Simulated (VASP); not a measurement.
## LaSb: equation of state with PBEsol

Crystal: LaSb.

```xyz
2
Lattice="0.0000 3.2270 3.2270 3.2270 0.0000 3.2270 3.2270 3.2270 0.0000" Properties=species:S:1:pos:R:3 pbc="T T T"
La    0.0000    0.0000    0.0000
Sb    3.2270    3.2270    3.2270
```

* Program: VASP 6.6.1
* Task: equation of state
* Functional: PBEsol
* Potentials or basis: VASP PAW PBE potentials, release 64 (La, Sb)
* Cutoff: 520 eV
* k mesh: 6 × 6 × 6
* Occupations: fermi-dirac, width 0.05 eV
* Spin: no spin polarisation

```
Equilibrium volume                      : 33.61 Å³/atom
Bulk modulus                            : 56 GPa
Pressure derivative of the bulk modulus : 3.7 (rough: it moves with the points fitted)
```

Energy against volume, from the lowest point:
| volume (Å³/atom) | energy (meV/atom) |
| --- | --- |
| 32.260 | 10.15 |
| 32.932 | 2.46 |
| 33.604 | 0.00 |
| 34.277 | 2.26 |
| 34.949 | 8.86 |

All runs of the series together: 87 s on 1 thread of Intel(R) Xeon(R) Platinum 8488C (Sapphire Rapids), with other jobs on the host.

Caveat: the PAW data sets were made with another functional, which shifts forces and pressure a little. The run has no spin-orbit coupling, so splittings on La, Sb are missing.
